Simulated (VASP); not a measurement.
# Driving VASP from ASE on CrTe2, part 3 of 4

Do ASE scripts that read CrTe2 from different structure formats give one answer, and do several routes find one equilibrium volume? All runs use r2SCAN. Left out of this account: 2 further runs (self-consistent run: it stopped with no message; fields: a reference on another mesh). The start is a computed cell from the Materials Project.

VASP 6.6.1; r2SCAN, spin-polarised from a ferromagnetic start (one magnetic atom a cell); plane waves and PAW (Cr_pv, Te).

Still holding for the runs below: The cell holds one magnetic atom, so no antiferromagnetic order fits into it. The k-mesh is coarse for a metal.

So far. Step 3 (Total energy, forces and stress (r2SCAN, through ASE) …): The energy lies +1.43 meV an atom from the first script, on another mesh.

**4. Full relaxation (r2SCAN, through ASE)**

Properties are meant for the cell that this level of theory prefers, so cell and atoms are relaxed first (ISIF = 3) until forces and stress are small; EDIFFG sets the threshold.

The input, run.py:

```python
import numpy as np
from ase.calculators.vasp import Vasp
from ase import Atoms

atoms = Atoms(['Cr', 'Te', 'Te'],
              cell=[[3.86325959, 0.0, 0.0], [-1.9316298, 3.34568095, 0.0], [0.0, 0.0, 6.19955321]],
              scaled_positions=[[0.0, 0.0, 0.5], [0.33333333, 0.66666667, 0.25212453], [0.66666667, 0.33333333, 0.74787547]],
              pbc=True)

calc = Vasp(
    xc='r2scan',
    pp='PBE',
    prec='Accurate',
    encut=400,
    ediff=1e-06,
    nelm=100,
    ismear=-1,
    sigma=0.05,
    lreal=False,
    algo='Normal',
    lasph=True,
    nbands=21,
    ispin=2,
    lmaxmix=4,
    lorbit=11,
    lwave=False,
    lcharg=False,
    kpar=4,
    ibrion=2,
    nsw=60,
    isif=3,
    ediffg=-0.01,
    pp_version='64',
    setups={'Cr': '_pv', 'Te': ''},
    kpts=(9, 9, 5),
    gamma=True,
    txt='vasp.out',
    magmom=[3.0, 0.0, 0.0],
)
atoms.calc = calc

print("energy (eV):", round(atoms.get_potential_energy(), 6))
print("Fermi level (eV):", round(calc.get_fermi_level(), 4))
print("forces (eV/A):")
print(np.round(atoms.get_forces(), 4))
print("stress (GPa, Voigt, tension positive):", np.round(atoms.get_stress() * 160.21766, 3))
print("magnetic moment (muB):", round(atoms.get_magnetic_moment(), 3))
print("cell (A, degrees):", np.round(atoms.cell.cellpar(), 4))
print("volume (A^3):", round(atoms.get_volume(), 4))
print("positions:")
print(np.round(atoms.get_scaled_positions(), 5))
```

The projector-augmented-wave data sets are Cr_pv and Te (PBE family, release 64).

Command:

```sh
$ export ASE_VASP_COMMAND="mpirun -np 4 vasp_std"
$ python run.py
```

What it wrote:

```text
energy (eV): -66.988014
Fermi level (eV): 5.8729
forces (eV/A):
[[-0.      0.      0.    ]
 [-0.     -0.      0.0056]
 [ 0.      0.     -0.0056]]
stress (GPa, Voigt, tension positive): [-0.047 -0.047  0.052 -0.    -0.     0.   ]
magnetic moment (muB): 2.501
cell (A, degrees): [  3.8629   3.8629   6.1865  90.      90.     120.    ]
volume (A^3): 79.9476
positions:
[[0.      0.      0.5    ]
 [0.33333 0.66667 0.25235]
 [0.66667 0.33333 0.74765]]
```

Wall time 4.3 min (4 MPI ranks of Intel Xeon 6975P-C (Granite Rapids), shared host); peak memory 1.1 GiB.

ASE turned this into the INCAR:

```
ENCUT = 400.000000
SIGMA = 0.050000
EDIFF = 1.00e-06
EDIFFG = -1.00e-02
ALGO = Normal
METAGGA = R2SCAN
PREC = Accurate
IBRION = 2
ISIF = 3
ISMEAR = -1
ISPIN = 2
KPAR = 4
LMAXMIX = 4
LORBIT = 11
NBANDS = 21
NELM = 100
NSW = 60
MAGMOM = 1*3.0000 2*0.0000
LASPH = .TRUE.
LCHARG = .FALSE.
LWAVE = .FALSE.
LREAL = .FALSE.
```

ASE turned this into the KPOINTS:

```
KPOINTS created by Atomic Simulation Environment
0
Gamma
9 9 5
0 0 0
```

vasp.out:

```text
[... set-up lines as in an earlier step ...]
 entering main loop
       N       E                     dE             d eps       ncg     rms          rms(c)
DAV:   1     0.689757727763E+02    0.68976E+02   -0.10903E+04  4944   0.852E+02
DAV:   2    -0.654211007078E+02   -0.13440E+03   -0.12983E+03  4486   0.226E+02
DAV:   3    -0.719707455063E+02   -0.65496E+01   -0.64303E+01  5088   0.514E+01
DAV:   4    -0.720854272441E+02   -0.11468E+00   -0.11356E+00  5461   0.673E+00
DAV:   5    -0.720886786101E+02   -0.32514E-02   -0.32462E-02  5359   0.111E+00    0.151E+01
DAV:   6    -0.729197917195E+02   -0.83111E+00   -0.84372E+01  4900   0.546E+01    0.731E+02
DAV:   7    -0.736197411258E+02   -0.69995E+00   -0.19732E+00  4590   0.895E+00    0.672E+02
DAV:   8    -0.668791205510E+02    0.67406E+01   -0.53407E+01  4638   0.380E+01    0.887E+00
DAV:   9    -0.669574874015E+02   -0.78367E-01   -0.21427E+00  4727   0.949E+00    0.391E+00
DAV:  10    -0.669821633234E+02   -0.24676E-01   -0.19732E-01  4750   0.316E+00    0.239E+00
DAV:  11    -0.669903377379E+02   -0.81744E-02   -0.30617E-02  4805   0.916E-01    0.158E+00
DAV:  12    -0.669923958728E+02   -0.20581E-02   -0.45615E-03  4780   0.362E-01    0.130E+00
DAV:  13    -0.669927711528E+02   -0.37528E-03   -0.48092E-04  5004   0.157E-01    0.116E+00
DAV:  14    -0.669928513824E+02   -0.80230E-04   -0.22085E-04  5067   0.696E-02    0.112E+00
DAV:  15    -0.669928562507E+02   -0.48683E-05   -0.76238E-05  4856   0.439E-02    0.109E+00
DAV:  16    -0.669928544457E+02    0.18050E-05   -0.85357E-06  4780   0.183E-02    0.106E+00
DAV:  17    -0.669928540496E+02    0.39608E-06   -0.12237E-06  3273   0.829E-03
   1 F= -.66992854E+02 E0= -.66987741E+02  d E =-.669929E+02  mag=     2.4984
 curvature:   0.00 expect dE= 0.000E+00 dE for cont linesearch  0.000E+00
 trial: gam= 0.00000 g(F)=  0.113E-03 g(S)=  0.416E-03 ort = 0.000E+00 (trialstep = 0.100E+01)
 search vector abs. value=  0.529E-03
 bond charge predicted
       N       E                     dE             d eps       ncg     rms          rms(c)
DAV:   1    -0.669986358901E+02   -0.57814E-02   -0.86967E-02  4325   0.296E+00    0.139E+00
DAV:   2    -0.670029710101E+02   -0.43351E-02   -0.13911E-01  4855   0.290E+00    0.126E+00
DAV:   3    -0.669929656254E+02    0.10005E-01   -0.61823E-02  4812   0.189E+00    0.473E-01
DAV:   4    -0.669930113406E+02   -0.45715E-04   -0.13918E-03  4600   0.262E-01    0.243E-01
DAV:   5    -0.669929917320E+02    0.19609E-04   -0.18636E-04  4874   0.773E-02    0.936E-02
DAV:   6    -0.669929947830E+02   -0.30510E-05   -0.11814E-05  4823   0.231E-02    0.487E-02
DAV:   7    -0.669930190108E+02   -0.24228E-04   -0.72698E-06  4630   0.163E-02    0.144E-02
DAV:   8    -0.669930143659E+02    0.46449E-05   -0.55670E-07  2310   0.575E-03    0.524E-03
DAV:   9    -0.669930146331E+02   -0.26729E-06   -0.10410E-07  2190   0.230E-03
   2 F= -.66993015E+02 E0= -.66987939E+02  d E =-.160584E-03  mag=     2.5004
[...]
3 F= -.66993058E+02 E0= -.66987971E+02  d E =-.203879E-03  mag=     2.5000
[...]
4 F= -.66993060E+02 E0= -.66987970E+02  d E =-.205551E-03  mag=     2.4999
[...]
5 F= -.66993024E+02 E0= -.66987922E+02  d E =-.170106E-03  mag=     2.4994
[...]
6 F= -.66993059E+02 E0= -.66987969E+02  d E =-.205047E-03  mag=     2.4998
[...]
7 F= -.66993060E+02 E0= -.66987970E+02  d E =-.205540E-03  mag=     2.4999
 curvature:  -0.02 expect dE=-0.138E-05 dE for cont linesearch -0.189E-06
 ZBRENT: accuracy reached
 trial: gam=-0.00954 g(F)=  0.449E-05 g(S)=  0.575E-04 ort = 0.670E-04 (trialstep = 0.931E+00)
 search vector abs. value=  0.607E-04
 bond charge predicted
       N       E                     dE             d eps       ncg     rms          rms(c)
DAV:   1    -0.669932016527E+02   -0.14281E-03   -0.41829E-03  4390   0.466E-01    0.139E-01
DAV:   2    -0.669931047571E+02    0.96896E-04   -0.40960E-04  5129   0.170E-01    0.933E-02
DAV:   3    -0.669931306999E+02   -0.25943E-04   -0.26251E-04  4995   0.117E-01    0.523E-02
DAV:   4    -0.669931041205E+02    0.26579E-04   -0.10594E-04  4823   0.748E-02    0.387E-02
DAV:   5    -0.669931081071E+02   -0.39866E-05   -0.10458E-05  4573   0.241E-02    0.276E-02
DAV:   6    -0.669931109847E+02   -0.28776E-05   -0.23288E-06  2970   0.846E-03    0.151E-02
DAV:   7    -0.669931111912E+02   -0.20644E-06   -0.22647E-06  2180   0.711E-03
   8 F= -.66993111E+02 E0= -.66988014E+02  d E =-.516014E-04  mag=     2.5014
 trial-energy change:   -0.000052  1 .order   -0.000049   -0.000057   -0.000041
 step:   3.2696(harm=  3.2696)  dis= 0.00103  next Energy=   -66.993160 (dE=-0.100E-03)
 reached required accuracy - stopping structural energy minimisation
```

Parts of OUTCAR (step 4):

```text
The static configuration has the point symmetry D_3d.

 Found     50 irreducible k-points:

   NELECT =      24.0000    total number of electrons

 E-fermi :   5.8729

 spin component 1
 k-point     1 :       0.0000    0.0000    0.0000
  band No.  band energies     occupation
    ...
      7       3.3777      1.00000
      8       3.3777      1.00000
      9       4.4857      1.00000
     10       4.4857      1.00000
     11       4.6959      1.00000
     12       7.1324      0.00000
     13       7.1324      0.00000
     14       7.5109      0.00000
     15       8.0418      0.00000
     16       8.6400      0.00000
    ...

 k-point     2 :       0.1111   -0.0000    0.0000
  band No.  band energies     occupation
    ...
      7       3.2012      1.00000
      8       3.4362      1.00000
      9       4.3695      1.00000
     10       4.3978      1.00000
     11       4.6415      1.00000
     12       6.3194      0.00013
     13       6.8483      0.00000
     14       7.2442      0.00000
     15       8.0453      0.00000
     16       8.3598      0.00000
    ...

 k-point     3 :       0.2222   -0.0000    0.0000
  band No.  band energies     occupation
    ...
      8       3.5909      1.00000
      9       3.7002      1.00000
     10       4.2073      1.00000
     11       4.5075      1.00000
     12       5.3679      0.99996
     13       6.2270      0.00084
     14       6.3281      0.00011
     15       8.0447      0.00000
     16       8.3054      0.00000
     17       8.7609      0.00000
    ...

 k-point     4 :       0.3333   -0.0000    0.0000
  band No.  band energies     occupation
    ...
     10       4.1575      1.00000
     11       4.2380      1.00000
     12       4.9688      1.00000
     13       5.5199      0.99914
     14       5.5554      0.99826
     15       7.9726      0.00000
     16       8.1026      0.00000
     17       8.8067      0.00000
     18      11.2193      0.00000
     19      12.6227      0.00000
    ...

  Total        0.0236140      0.0236140     -0.0261674     -0.0000000     -0.0000000      0.0000000
  in kB        0.4732331      0.4732331     -0.5244032     -0.0000000     -0.0000000      0.0000000
  external PRESSURE =       0.1406876 kB  Pullay stress =       0.0000000 kB

  energy-cutoff  :      400.00
  volume of cell :       79.95
      direct lattice vectors                 reciprocal lattice vectors
     3.862911826  0.000000000  0.000000000     0.258872075  0.149459862  0.000000000
    -1.931455918  3.345379777  0.000000000    -0.000000000  0.298919724 -0.000000000
    -0.000000000  0.000000000  6.186500914    -0.000000000 -0.000000000  0.161642262

 POSITION                                       TOTAL-FORCE (eV/Angst)
 -----------------------------------------------------------------------------------
      3.86291      0.00000      3.09325        -0.000000      0.000000      0.000000
     -0.00000      2.23025      1.56114        -0.000000     -0.000000      0.005591
      1.93146      1.11513      4.62536         0.000000      0.000000     -0.005591
 -----------------------------------------------------------------------------------
    total drift:                                0.000000      0.000000      0.000000

  FREE ENERGIE OF THE ION-ELECTRON SYSTEM (eV)
  ---------------------------------------------------
  free  energy   TOTEN  =       -66.9931111912 eV

  energy  without entropy=      -66.9829170997  energy(sigma->0) =      -66.98801415

 reached required accuracy - stopping structural energy minimisation

 total charge
# of ion       s       p       d       tot
------------------------------------------
    1        0.411   6.233   4.109  10.753
    2        1.389   2.002   0.037   3.427
    3        1.389   2.002   0.037   3.427
--------------------------------------------------
tot          3.189  10.237   4.183  17.608

 magnetization (x)
# of ion       s       p       d       tot
------------------------------------------
    1        0.084   0.032   2.953   3.068
    2       -0.011  -0.252   0.006  -0.257
    3       -0.011  -0.252   0.006  -0.257
--------------------------------------------------
tot          0.062  -0.473   2.965   2.554

[... 6 parts as in an earlier step ...]

[... 10 further parts left out ...]
```

CONTCAR:

```
Cr Te
   1.00000000000000
     3.8629118259114907    0.0000000000005241    0.0000000000000000
    -1.9314559179548412    3.3453797774635743    0.0000000000000000
    -0.0000000000000000    0.0000000000000000    6.1865009138566149
  Cr              Te
     1     2
Direct
     1.0000000000000000    0.0000000000000000    0.5000000000000000
     0.3333333300000021    0.6666666699999979    0.2523456321271308
     0.6666666699999979    0.3333333300000021    0.7476543678728691
```

The bonds form layers, held to each other by dispersion, which r2SCAN holds only at short range, so the spacing between them may come out too wide. The run keeps the 12 symmetry operations of its start, so it cannot find a distortion of lower symmetry.

Relaxation path:

| step | energy less that of the first step (eV) | largest force (eV/Å) | pressure (GPa) | volume (Å³) |
| --- | --- | --- | --- | --- |
| 1 | 0.0000 | 0.0342 | -0.17 | 80.13 |
| 2 | -0.0002 | 0.0077 | 0.13 | 79.81 |
| 3 | -0.0002 | 0.0039 | 0.06 | 79.90 |
| 4 | -0.0002 | 0.0058 | 0.06 | 79.92 |
| 5 | -0.0002 | 0.0200 | -0.06 | 80.02 |
| 6 | -0.0002 | 0.0080 | 0.01 | 79.93 |
| 7 | -0.0002 | 0.0068 | 0.01 | 79.92 |
| 8 | -0.0003 | 0.0056 | 0.01 | 79.95 |

| conventional cell, symmetrised | before | after | change |
| --- | --- | --- | --- |
| a (Å) | 3.863 | 3.863 | -0.0 % |
| b (Å) | 3.863 | 3.863 | -0.0 % |
| c (Å) | 6.200 | 6.187 | -0.2 % |
| volume (Å³/atom) | 26.71 | 26.65 | -0.2 % |

Final coordinates:

```xyz
3
Lattice="3.8629 0.0000 0.0000 -1.9315 3.3454 0.0000 0.0000 0.0000 6.1865" Properties=species:S:1:pos:R:3 pbc="T T T"
Cr    0.0000    0.0000    3.0933
Te    0.0000    2.2303    1.5611
Te    1.9315    1.1151    4.6254
```

This step gave:

```yaml
irreducible_k_points: 50
free_energy_toten: -66.9931 eV
energy_at_zero_smearing: -66.9880 eV
fermi_energy: 5.873 eV
pressure: 0.01407 GPa
moment_of_the_cell_from_the_last_line_of_the_log: 2.501 μB
scf_cycles_over_all_ionic_steps: 65
```

It ends with a largest force of 0.006 eV/Å and a pressure of 0.01 GPa.

(Part 3 of 4 ends here.)

[Lines on the potential files, build, host, timing and source positions are cut from VASP's logs without a mark.]

[Logs are printed without paths, hosts, clocks, repeated set-up lines and the standing remarks that a program may print on its own settings, such as how far it seeks lower states.]

[Hosts, paths, dates, database ids (printed as entryN), source tags and the programs' standing remarks are cut or masked in the printed files.]

[A measured line is paired with the nearest computed mode of its activity, which favours agreement.]

[In band tables of VASP the shares of atoms and orbitals are scaled to a sum of 1 inside the atoms' spheres.]
